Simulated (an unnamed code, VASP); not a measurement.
# Cross-check of Sc between VASP and the unnamed code

Wanted: the spread between two codes on one cell, functional and k mesh. The cell is taken from a series of runs on this material, whose earlier steps may have relaxed, scaled, displaced or heated it; both programs get it as it stands.

Method: plane waves, with VASP 6.6.1 beside it; LDA, in the unnamed code.

## 1. Starting point

The structure is hexagonal, space group P6_3/mmc (No. 194). Conventional cell: a = 3.327 Å, b = 3.327 Å, c = 4.899 Å, α = 90.00°, β = 90.00°, γ = 120.00°. Nearest to Sc lie 12 Sc at 3.11 to 3.33 Å.

## 2. VASP: zone-centre phonons, LDA, pair 1

Second derivatives magnify differences that forces hide, and they need a tight electronic threshold.

Lines of VASP's logs that name or quote its potential files are left out.

File INCAR:

```
SYSTEM = Sc
PREC = Accurate
ENCUT = 500
EDIFF = 1E-08
NELM = 120
ISMEAR = 1
SIGMA = 0.2
LREAL = .FALSE.
ALGO = Normal
GGA = PW92
NBANDS = 17
LASPH = .TRUE.
LORBIT = 11
LWAVE = .FALSE.
LCHARG = .FALSE.
ISIF = 2
IBRION = 8
GGA_COMPAT = .FALSE.
KPAR = 2
```

File POSCAR:

```
Sc
1.0
    3.3273623530      0.0000000000      0.0000000000
   -1.6636811765      2.8815803253      0.0000000000
    0.0000000000      0.0000000000      4.8986362717
Sc
2
Direct
    0.3333333334      0.6666666668      0.2500000000
    0.6666666668      0.3333333334      0.7500000000
```

File KPOINTS:

```
Automatic mesh
0
Gamma
15 15 8
0 0 0
```

The projector-augmented-wave data sets are Sc_sv (LDA family, release 64).

Command:

```bash
$ mpirun -np 2 vasp_std
```

Numbers of over 12 decimals in the logs are rounded to 6 here.

The program printed:

```text
[banner, memory and clock lines left out]
running    2 mpi-ranks, on    1 nodes
 distrk:  each k-point on    1 cores,    2 groups
 distr:  one band on    1 cores,    1 groups

 POSCAR found type information on POSCAR Sc
 POSCAR found :  1 types and       2 ions
|                                                                             |
|               ----> ADVICE to this user running VASP <----                  |
|                                                                             |
|     You enforced a specific xc type in the INCAR file but a different       |
|     [... a line on the potential file left out ...]
|     I HOPE YOU KNOW WHAT YOU ARE DOING!                                     |
|                                                                             |

 LDA part: xc-table for (Slater(with rela. corr.)+PW92), standard interpolation
 POSCAR, INCAR and KPOINTS ok, starting setup
 FFT: planning ... GRIDC
 FFT: planning ... GRID_SOFT
 FFT: planning ... GRID
 WAVECAR not read
 entering main loop
       N       E                     dE             d eps       ncg     rms          rms(c)
DAV:   1     0.359659125676E+03    0.35966E+03   -0.10773E+04  4646   0.138E+03
DAV:   2     0.613514470583E+01   -0.35352E+03   -0.34652E+03  6144   0.585E+02
DAV:   3    -0.143301923130E+02   -0.20465E+02   -0.19686E+02  7604   0.175E+02
DAV:   4    -0.147305196714E+02   -0.40033E+00   -0.37146E+00  6844   0.204E+01
DAV:   5    -0.147361727783E+02   -0.56531E-02   -0.56469E-02  7798   0.273E+00    0.796E+00
DAV:   6    -0.135668667241E+02    0.11693E+01   -0.26862E+00  6023   0.199E+01    0.235E+00
DAV:   7    -0.134087780745E+02    0.15809E+00   -0.61934E-01  6318   0.860E+00    0.767E-01
DAV:   8    -0.133949894894E+02    0.13789E-01   -0.28183E-02  6995   0.242E+00    0.222E-01
DAV:   9    -0.133940223910E+02    0.96710E-03   -0.58994E-03  6657   0.871E-01    0.215E-02
DAV:  10    -0.133940450249E+02   -0.22634E-04   -0.79868E-05  7228   0.136E-01    0.357E-03
DAV:  11    -0.133940455389E+02   -0.51398E-06   -0.14041E-06  7329   0.131E-02    0.948E-04
DAV:  12    -0.133940455435E+02   -0.45993E-08   -0.97631E-08  6876   0.461E-03
   1 F= -.13394046E+02 E0= -.13393210E+02  d E =-.250724E-02
 Linear response reoptimize wavefunctions to high precision
DAV:   1    -0.133940455360E+02    0.74447E-08   -0.10643E-08  5784   0.120E-03
DAV:   2    -0.133940455361E+02   -0.60027E-10   -0.58185E-10  4339   0.370E-04
 Linear response DOF=           2
 Linear response progress:
  Degree of freedom:   1/  2
       N       E                     dE             d eps       ncg     rms          rms(c)
RMM:   1    -0.728519549529E+00   -0.72852E+00   -0.10055E+02 19352   0.293E+02
RMM:   2    -0.728647532061E+00   -0.12798E-03   -0.18755E-01 31257   0.528E+00    0.106E-01
RMM:   3    -0.729415186149E+00   -0.76765E-03   -0.81159E-03 33091   0.101E+00    0.391E-02
RMM:   4    -0.728581471329E+00    0.83371E-03   -0.12004E-03 40846   0.282E-01    0.192E-02
RMM:   5    -0.728353680504E+00    0.22779E-03   -0.11353E-04 40036   0.936E-02    0.858E-03
RMM:   6    -0.728364613318E+00   -0.10933E-04   -0.18333E-05 37336   0.382E-02    0.550E-03
RMM:   7    -0.728407854641E+00   -0.43241E-04   -0.67563E-06 40751   0.227E-02    0.292E-03
RMM:   8    -0.728488072145E+00   -0.80218E-04   -0.32106E-06 38021   0.148E-02    0.320E-04
RMM:   9    -0.728488664004E+00   -0.59186E-06   -0.28375E-06 40603   0.126E-02    0.124E-04
RMM:  10    -0.728487990535E+00    0.67347E-06   -0.27920E-06 38042   0.125E-02    0.564E-05
RMM:  11    -0.728487549721E+00    0.44081E-06   -0.39909E-06 40704   0.121E-02    0.382E-05
RMM:  12    -0.728488600940E+00   -0.10512E-05   -0.40629E-06 39683   0.122E-02    0.230E-05
RMM:  13    -0.728488763001E+00   -0.16206E-06   -0.36925E-06 41809   0.120E-02    0.828E-06
RMM:  14    -0.728488879591E+00   -0.11659E-06   -0.29850E-06 41457   0.121E-02    0.597E-06
[...]
RMM:  19    -0.728488840549E+00   -0.36544E-08   -0.14657E-06 45547   0.121E-02    0.102E-06
RMM:  20    -0.728488842117E+00   -0.15678E-08   -0.12236E-06 45888   0.121E-02    0.128E-06
RMM:  21    -0.728488841433E+00    0.68426E-09   -0.10064E-06 46537   0.121E-02    0.163E-06
RMM:  22    -0.728488838525E+00    0.29074E-08   -0.83134E-07 46872   0.121E-02    0.241E-06
RMM:  23    -0.728488835177E+00    0.33485E-08   -0.68169E-07 47492   0.121E-02    0.271E-06
RMM:  24    -0.728488837691E+00   -0.25146E-08   -0.54851E-07 47818   0.121E-02    0.291E-06
RMM:  25    -0.728488837110E+00    0.58123E-09   -0.51443E-07 48349   0.121E-02    0.299E-06
RMM:  26    -0.728488837486E+00   -0.37568E-09   -0.47942E-07 48655   0.121E-02    0.313E-06
 first order change of Fermi-energy   0.16072E-04
 force on displaced ion       1 direction 1 :  -1.730  -0.000   0.000
 Linear response progress:
  Degree of freedom:   2/  2
       N       E                     dE             d eps       ncg     rms          rms(c)
RMM:   1    -0.784121914029E+00   -0.78412E+00   -0.10130E+02  6622   0.296E+02
RMM:   2    -0.785847445470E+00   -0.17255E-02   -0.19968E-01 10644   0.528E+00    0.127E-01
RMM:   3    -0.787477694405E+00   -0.16302E-02   -0.82168E-03 11131   0.971E-01    0.456E-02
RMM:   4    -0.786507158517E+00    0.97054E-03   -0.12634E-03 13355   0.285E-01    0.158E-02
RMM:   5    -0.786316859961E+00    0.19030E-03   -0.11640E-04 14219   0.757E-02    0.915E-03
RMM:   6    -0.786269075494E+00    0.47784E-04   -0.21667E-05 12339   0.362E-02    0.527E-03
RMM:   7    -0.786252541092E+00    0.16534E-04   -0.12173E-05 13200   0.220E-02    0.221E-03
RMM:   8    -0.786277296878E+00   -0.24756E-04   -0.75350E-06 13560   0.161E-02    0.610E-04
RMM:   9    -0.786286979372E+00   -0.96825E-05   -0.48646E-06 13147   0.129E-02    0.253E-04
RMM:  10    -0.786292613375E+00   -0.56340E-05   -0.31685E-06 13381   0.125E-02    0.100E-04
RMM:  11    -0.786295205671E+00   -0.25923E-05   -0.23225E-06 13437   0.125E-02    0.345E-05
RMM:  12    -0.786295194789E+00    0.10882E-07   -0.23949E-06 13789   0.125E-02    0.107E-05
RMM:  13    -0.786295246233E+00   -0.51444E-07   -0.21754E-06 14049   0.126E-02    0.661E-06
RMM:  14    -0.786295228869E+00    0.17364E-07   -0.19990E-06 14316   0.126E-02    0.269E-06
[...]
RMM:  18    -0.786295190594E+00    0.36756E-08   -0.19568E-06 15245   0.127E-02    0.182E-06
RMM:  19    -0.786295185226E+00    0.53685E-08   -0.19190E-06 15415   0.127E-02    0.202E-06
RMM:  20    -0.786295173344E+00    0.11882E-07   -0.18870E-06 15612   0.127E-02    0.273E-06
RMM:  21    -0.786295176991E+00   -0.36472E-08   -0.18206E-06 15782   0.127E-02    0.179E-06
RMM:  22    -0.786295178688E+00   -0.16971E-08   -0.18800E-06 15955   0.127E-02    0.248E-06
RMM:  23    -0.786295187320E+00   -0.86323E-08   -0.18000E-06 16107   0.127E-02    0.206E-06
RMM:  24    -0.786295182710E+00    0.46106E-08   -0.18573E-06 16229   0.127E-02    0.234E-06
RMM:  25    -0.786295189211E+00   -0.65016E-08   -0.19103E-06 16376   0.127E-02    0.226E-06
 first order change of Fermi-energy   0.12035E-03
 force on displaced ion       1 direction 3 :   0.000  -0.000  -5.180
 Linear response finished
```

OUTCAR, selected parts (step 2):

```text
ion  position               nearest neighbor table
   1  0.333  0.667  0.250-   2 3.11   2 3.11   2 3.11   2 3.11   2 3.11   2 3.11
   2  0.667  0.333  0.750-   1 3.11   1 3.11   1 3.11   1 3.11   1 3.11   1 3.11

  LATTYP: Found a hexagonal cell.
 ALAT       =     3.3273623530
 C/A-ratio  =     1.4722280750

 Subroutine GETGRP returns: Found 24 space group operations
 (whereof 12 operations were pure point group operations)

The static configuration has the point symmetry D_3d.
 The point group associated with its full space group is D_6h.

 Found    135 irreducible k-points:

   k-points           NKPTS =    135   k-points in BZ     NKDIM =    135   number of bands    NBANDS=     17

   dimension x,y,z NGX =    24 NGY =   24 NGZ =   36
   dimension x,y,z NGXF=    48 NGYF=   48 NGZF=   72

   ENCUT  =  500.0 eV  36.75 Ry    6.06 a.u.   6.07  6.07  8.93*2*pi/ulx,y,z

   NELECT =      22.0000    total number of electrons

 k-points in reciprocal lattice and weights: Automatic mesh
   0.00000000  0.00000000  0.00000000       0.001
   0.06666667  0.00000000  0.00000000       0.003
   0.13333333  0.00000000  0.00000000       0.003
   0.20000000  0.00000000  0.00000000       0.003
   0.26666667  0.00000000  0.00000000       0.003
   0.33333333  0.00000000  0.00000000       0.003
   0.40000000  0.00000000  0.00000000       0.003
   0.46666667 -0.00000000  0.00000000       0.003
   0.06666667  0.06666667  0.00000000       0.003
[...]
0.33333333  0.26666667  0.50000000       0.007
   0.33333333  0.33333333  0.50000000       0.001

 average (electrostatic) potential at core
       1 -46.8173       2 -46.8173

  Total       -1.0764657     -1.0764657      0.0094525      0.0000000      0.0000000      0.0000000
  in kB      -36.7201751    -36.7201751      0.3224411      0.0000000      0.0000000      0.0000000
  external PRESSURE =     -24.3726363 kB  Pullay stress =       0.0000000 kB

  energy-cutoff  :      500.00
  volume of cell :       46.97
      direct lattice vectors                 reciprocal lattice vectors
     3.327362353  0.000000000  0.000000000     0.300538353  0.173515899  0.000000000
    -1.663681176  2.881580325  0.000000000     0.000000000  0.347031798  0.000000000
     0.000000000  0.000000000  4.898636272     0.000000000  0.000000000  0.204138447

 POSITION                                       TOTAL-FORCE (eV/Angst)
 -----------------------------------------------------------------------------------
      0.00000      1.92105      1.22466         0.000000     -0.000000      0.000000
      1.66368      0.96053      3.67398        -0.000000      0.000000      0.000000
 -----------------------------------------------------------------------------------
    total drift:                               -0.000000     -0.000000      0.000000

 Eigenvectors and eigenvalues of the dynamical matrix
 ----------------------------------------------------

   1 f  =    7.504685 THz    47.153327 2PiTHz  250.329349 cm-1    31.036870 meV
             X         Y         Z           dx          dy          dz
      0.000000  1.921054  1.224659    -0.000000    0.000000    0.707107
      1.663681  0.960527  3.673977     0.000000   -0.000000   -0.707107

   2 f  =    4.337451 THz    27.253010 2PiTHz  144.681801 cm-1    17.938249 meV
             X         Y         Z           dx          dy          dz
      0.000000  1.921054  1.224659    -0.000002   -0.707107   -0.000000
      1.663681  0.960527  3.673977     0.000002    0.707107   -0.000000

   3 f  =    4.337451 THz    27.253010 2PiTHz  144.681801 cm-1    17.938249 meV
             X         Y         Z           dx          dy          dz
      0.000000  1.921054  1.224659     0.707107   -0.000002   -0.000000
      1.663681  0.960527  3.673977    -0.707107    0.000002   -0.000000

   4 f  =    0.000000 THz     0.000000 2PiTHz    0.000002 cm-1     0.000000 meV
             X         Y         Z           dx          dy          dz
      0.000000  1.921054  1.224659    -0.453763    0.463729   -0.281166
      1.663681  0.960527  3.673977    -0.453763    0.463729   -0.281166

   5 f/i=    0.000000 THz     0.000000 2PiTHz    0.000001 cm-1     0.000000 meV
             X         Y         Z           dx          dy          dz
      0.000000  1.921054  1.224659     0.533491    0.315860   -0.340030
      1.663681  0.960527  3.673977     0.533491    0.315860   -0.340030

   6 f/i=    0.000000 THz     0.000001 2PiTHz    0.000003 cm-1     0.000000 meV
             X         Y         Z           dx          dy          dz
      0.000000  1.921054  1.224659    -0.097401   -0.430335   -0.552562
      1.663681  0.960527  3.673977    -0.097401   -0.430335   -0.552562

 ELASTIC MODULI CONTR FROM IONIC RELAXATION (kBar)
 Direction    XX          YY          ZZ          XY          YZ          ZX
 --------------------------------------------------------------------------------
 XX         -85.4756     85.4756      0.0000      0.0000     -0.0000      0.0000
 YY          85.4756    -85.4756     -0.0000     -0.0000      0.0000      0.0000
 ZZ           0.0000     -0.0000     -0.0000     -0.0000      0.0000      0.0000
 XY           0.0000     -0.0000     -0.0000    -85.4756     -0.0000      0.0000
 YZ          -0.0000      0.0000      0.0000     -0.0000     -0.0000      0.0000
 ZX           0.0000      0.0000      0.0000      0.0000      0.0000      0.0000
 --------------------------------------------------------------------------------
```

## 3. The unnamed code: zone-centre phonons, LDA, pair 1

The unnamed code runs on its PAW soft_1 files.

The same cell, functional (in two slightly different forms), mesh and smearing now go to the unnamed code, which takes its cutoff from its data sets.

File input.yaml:

```yaml
crystal:
  lattice:
    - [3.327362353, 0.0, 0.0]
    - [-1.6636811765, 2.8815803253, 0.0]
    - [0.0, 0.0, 4.8986362717]
  atoms:
    - { symbol: Sc, position: [0.3333333333, 0.6666666667, 0.25] }
    - { symbol: Sc, position: [0.6666666667, 0.3333333333, 0.75] }
kpoints:
  mp_grid: { grid: [15, 15, 8] }
hamiltonian:
  xc: lda
  pseudopotentials: { kind: paw, paw: { folder: soft_1 }, xc_functional: pbe }
scf:
  occupations: { method: methfessel_paxton, width: 0.2 }
output:
  eigenvalues: true
phonons:
  method: dfpt
```

Command:

```bash
$ dft run input.yaml --threads 4 --pin off --max-ram 10240MiB --backend cpu --events-out ev --progress --plain --runs-dir out
```

The program printed:

```text
zone centre: on kpoints.mp_grid the ground state, and the responses unless they are solved on pairs of k-points, stand on 320 of the mesh's 1800 k-points, reduced under 4 symmetry operations, with k and −k counted as one. Each operation leaves every solved displacement unchanged or reverses it
Engine: dft, x86_64-unknown-linux-gnu
Pseudopotentials: kind: paw
Pseudopotential: Sc, paw, valence charge 11, recommended cutoff 420 eV (normal), soft_1/Sc.paw
Functional definition: SPW92
  exchange = slater_x
  correlation = pw_c
Crystal: 2 atoms, lattice volume = 46.968 Å³
Basis set: ecut = 420 eV, 929 PW (Γ), exchange–correlation on 48×48×72 points (8 copies of the dense FFT grid, shifted against one another)
Bands: 15, of which v1, the nominal top of the filled ones, is band 11 counted from 1 (10 counted from 0)
Symmetry: 24 space group operations
k-points: 320 of 1800 (irreducible under 4 space group operations, time reversal used)
Non-local potential: Sc, projectors of the file, l = 0: 3, l = 1: 2, l = 2: 3, l = 3: 1
PAW form: soft (Blöchl's): semilocal exchange-correlation on the pseudo side does not see the compensation charge
PAW frozen core: Sc, regenerated for the run's functional, and the local potential with it (the file was generated under x = pbe(κ = 0.804, μ = 0.219515), c = pbe(β = 0.066725))
PAW one-centre angular grid: Sc, 590 points (default); XC on 64 Gauss nodes
Initial density: superposition of atomic densities (chi_scale 0.1, normalization cell)
Initial wavefunctions: pseudopotential atomic-orbital guess
Functional: x = slater, c = lda
SCF iter   1: F=—  HF=-4178.117903 eV  |F-HF|=—  |Δ(HF+E_count)|=         —  Δρ=2.39e-2  dr2=3.28e-1  ethr=3.10e-3  ⟨swp⟩=3.0  Hψ=17545  notcnv=0
preconditioner: auto → none  [metal: Δε(μ)=0.013 eV  Ē_g=2.695 eV  σ=0.200 eV  W_gap=0.06  n_scr=8 (ndim 8)  ℏωp=13.3 eV  f_vac=0.000  D(μ)=3.73/eV (n_scr^D=40)  sad-step TF]
SCF iter   2: F=—  HF=-4178.033509 eV  |F-HF|=—  |Δ(HF+E_count)|=   8.44e-2  S|Δr|=    0.00e0  Δρ=1.32e-2  dr2=1.09e-1  ethr=1.49e-3  ⟨swp⟩=2.0  Hψ=8373  notcnv=0  defer=3
SCF iter   3: F=—  HF=-4177.995398 eV  |F-HF|=—  |Δ(HF+E_count)|=   3.81e-2  S|Δr|=    0.00e0  Δρ=9.12e-4  dr2=2.59e-4  ethr=4.97e-4  ⟨swp⟩=3.0  Hψ=9099  notcnv=0  defer=3
SCF iter   4: F=—  HF=-4177.995642 eV  |F-HF|=—  |Δ(HF+E_count)|=   2.44e-4  S|Δr|=    0.00e0  Δρ=7.82e-5  dr2=2.25e-6  ethr=1.18e-6  ⟨swp⟩=2.2  Hψ=6871  notcnv=0  defer=3
SCF iter   5: F=—  HF=-4177.995643 eV  |F-HF|=—  |Δ(HF+E_count)|=   1.21e-6  S|Δr|=    0.00e0  Δρ=1.51e-5  dr2=9.34e-8  ethr=1.02e-8  ⟨swp⟩=2.0  Hψ=5809  notcnv=0  defer=3
SCF iter   6: F=—  HF=-4177.995643 eV  |F-HF|=—  |Δ(HF+E_count)|=   3.44e-8  S|Δr|=    0.00e0  Δρ=1.76e-6  dr2=8.42e-10  ethr=4.25e-10  ⟨swp⟩=2.8  Hψ=8480  notcnv=0  defer=3
SCF iter   7: F=—  HF=-4177.995643 eV  |F-HF|=—  |Δ(HF+E_count)|=  3.37e-11  S|Δr|=    0.00e0  Δρ=5.43e-7  dr2=1.24e-10  ethr=3.83e-12  ⟨swp⟩=2.0  Hψ=8457  notcnv=0  defer=3
SCF iter   8: F=-4177.995643 eV  HF=-4177.995643 eV  |F-HF|=4.55e-12  |Δ(HF+E_count)|=  3.73e-11  S|Δr|=    0.00e0  Δρ=1.26e-7  dr2=6.12e-12  ethr=1.00e-12  ⟨swp⟩=3.1  Hψ=19290  notcnv=0
the search or the solves at the SCF's close seem to have found levels that the self-consistency loop had missed (the run counts 1). By its estimate they hold under 1e-12 electrons; where the run keeps them, the occupations were computed again with them
SCF 1 converged in 8 iterations: F = -4177.995643 eV  dr2 = 6.12e-12
  greatest PAW one-centre occupation: 0.998 electrons in one spin orbital (limit 2), on the Sc atom at site 1 (counted from 0), in its partial waves of l = 0
DFPT response loops at Γ: preconditioner auto → Kerker (q_TF=auto, 2.404 Å⁻¹) (partly filled bands, converged f_vac=0.000); β = 1.00, the filter's whole step (`scf.mixing.beta` (0.50) is not read by the response loops under this deck's `scf.mixing.preconditioner`; to damp them name `kerker` or `kerker_dos`, under which they read `scf.mixing.beta`, and type it under 1.00, their step now; both keys bind the ground state too); Broyden in place of MSR1
SCF converged after 8 iterations
Stability not checked: this state was not tested for a lower state beside it, because cold or Methfessel-Paxton smearing, or corrected tetrahedra, fill the levels in a way that the test cannot read (fill_not_monotonic; see scf.lower_state_search)
Free energy (F): -4177.995643 eV
Harris-Foulkes:  -4177.995643 eV  (|F-HF|=4.55e-12)
Internal energy: -4177.993003 eV  (E = F + TS)
E sigma→0 (E₀):  -4177.994983 eV
Entropy (-TS):   -0.002641 eV (-1.320 meV/atom)
Fermi energy:    9.378406 eV
Step filling:    the computed levels leave a gap of 0.0000 eV = 0.0 smearing widths at the electron count; against every level under it full and every level over it empty, smearing changes F+E_penalty+E_count by -0.200 meV and its σ→0 estimate by +0.460 meV
--- Per-component energies (eV) ---
  E_band       = -327.990469
  E_kinetic    = 414.129368
  E_local      = -1666.120164  (includes V_loc(G=0)·N_el)
  E_nonlocal   = 293.438198
  E_hartree    = 593.730161
  E_xc         = -168.982366
  E_vxc        = -208.952485  (∫ρ·V_xc dr)
  E_paw        = -1889.957841  (= ΣΔE_a)
  E_vpaw       = -347.945884  (= ΣTr[D̂ρ^β])
  E_aug_tail   = 0.000056  (compensation charges beyond the density's cutoff)
  E_ewald      = -1754.840261
  E_core_change = 0.609846  (= ΣΔE_core)
  E_smearing   = -0.002641  (= −TS)
  E_closure    = 0.000000  (closes the sum)
  Σ components = -4177.995643   (vs F -4177.995643, Δ=0.00e0)
--- Band table (eV; the first three rows and the last of 320) ---
  k-point 0: bands = [... 7 lower, -18.0058, 4.2448, 7.7551, 10.6617, 10.9150, 10.9150, 11.4822, 11.4822]
  k-point 1: bands = [... 7 lower, -18.0292, 4.3651, 7.6593, 10.5155, 10.8115, 10.8115, 11.3836, 11.3836]
  k-point 2: bands = [... 7 lower, -18.0888, 4.7162, 7.3143, 10.3106, 10.6868, 10.6868, 11.1579, 11.1579]
  k-point 319: bands = [... 7 lower, -18.1060, 8.0299, 8.0299, 9.5379, 9.5379, 10.1710, 10.1710, 11.6396]
--- Phonons (Γ-DFPT): 2 representative perturbations + reference, on 320 of 1800 k-points (Σ response iterations 6) ---
  k mesh reduced under 4 symmetry operations, with k and −k counted as one. Each operation leaves every solved displacement unchanged or reverses it
  ASR residual: 8.569e-5 → 0.000e0 eV/Å²; symmetrization residual: 2.274e-13 eV/Å²
  ASR residual per site (eV/Å²): 8.57e-5 8.57e-5
  Γ frequencies (cm⁻¹): 0.00 0.00 0.00 143.15 143.15 249.58
  non-analytic LO–TO correction: not included (Born effective charges unavailable; polar crystals: no LO–TO splitting at Γ)
```

It took 53 s on 4 threads of Intel Xeon at 2.50GHz (Skylake/Cascade Lake), shared host; peak memory 1 GiB.

## 4. Differences

Known differences besides the potentials themselves: the cutoff is 420 eV in the unnamed code and 500 eV in VASP; VASP's log shows a relativistic correction to its local exchange, the unnamed code's none. Total energies have different zeros and are not compared.

Both answers:

```csv
quantity,unnamed code,VASP,difference
optical mode 1 to 2 (cm⁻¹),143.2,144.7,-1.06 %
optical mode 3 (cm⁻¹),249.6,250.3,-0.30 %
```

Modes are paired by rising frequency, not by their patterns, so a pair may set unlike modes beside each other; they are those without the splitting of longitudinal modes.

(Continued in part 2 of 2.)

[Lines on the potential files, build, host, timing and source positions are cut from VASP's logs without a mark.]

[Logs are printed without paths, hosts, clocks, repeated set-up lines and the standing remarks that a program may print on its own settings, such as how far it seeks lower states.]

[Hosts, paths, dates, database ids (printed as entryN), source tags and the programs' standing remarks are cut or masked in the printed files.]

[VASP runs that did not converge can be left out without a line of their own.]
